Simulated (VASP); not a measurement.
SbAs:

```xyz
2
Lattice="2.0327 1.1736 3.7166 -2.0327 1.1736 3.7166 0.0000 -2.3472 3.7166" Properties=species:S:1:pos:R:3 pbc="T T T"
Sb    0.0000    0.0000    2.5544
As    0.0000    0.0000    8.5954
```

The cell is a database's computed one.

| Item | Value |
| --- | --- |
| Program | VASP 6.6.1 |
| Task | relaxation of cell and atoms |
| Functional | rev-vdW-DF2 |
| Potentials or basis | VASP PAW PBE potentials, release 64 (Sb, As) |
| Cutoff | 600 eV |
| k mesh | 12 × 12 × 10 |
| Occupations | gaussian, width 0.03 eV |
| Spin | no spin polarisation |

At the start: pressure 0.6 GPa; volume 26.60 Å³/atom.

Q: How do energy, volume and symmetry change on relaxing?

A: Over 10 steps the energy falls by 5.6 meV/atom and the volume is 26.15 Å³/atom (-1.7 %); space group R3m (No. 160, to 0.05 Å).

Step by step:
```csv
step,energy change (eV),largest force (eV/Å),pressure (GPa),volume (Å³)
1,0.0000,0.2680,0.62,53.20
2,-0.0041,0.0303,-0.81,54.00
3,-0.0044,0.0755,-0.54,53.84
4,-0.0073,0.0471,-0.36,53.40
5,-0.0105,0.0099,0.11,52.42
6,-0.0105,0.0169,0.18,52.29
7,-0.0111,0.0361,-0.11,52.40
8,-0.0111,0.0366,-0.11,52.40
9,-0.0111,0.0090,0.11,52.23
10,-0.0112,0.0065,0.03,52.29
```

Final structure:
```
Sb As
1.0
     2.04790    1.18235    3.59945
    -2.04790    1.18235    3.59945
     0.00000   -2.36471    3.59945
Sb As
1 1
Direct
  0.23252 0.23252 0.23252
  0.76747 0.76747 0.76747
```

Caveat: the PAW data sets were made with another functional, which shifts forces and pressure a little.

Timing: the rev-vdW-DF2 cell relaxation behind this (2 atoms in its input) took 16 min on one MPI rank of AMD EPYC 9R14 (Zen 4). Command: `mpirun -np 1 vasp_std > vasp.out`. The host was shared, so the time is rough.
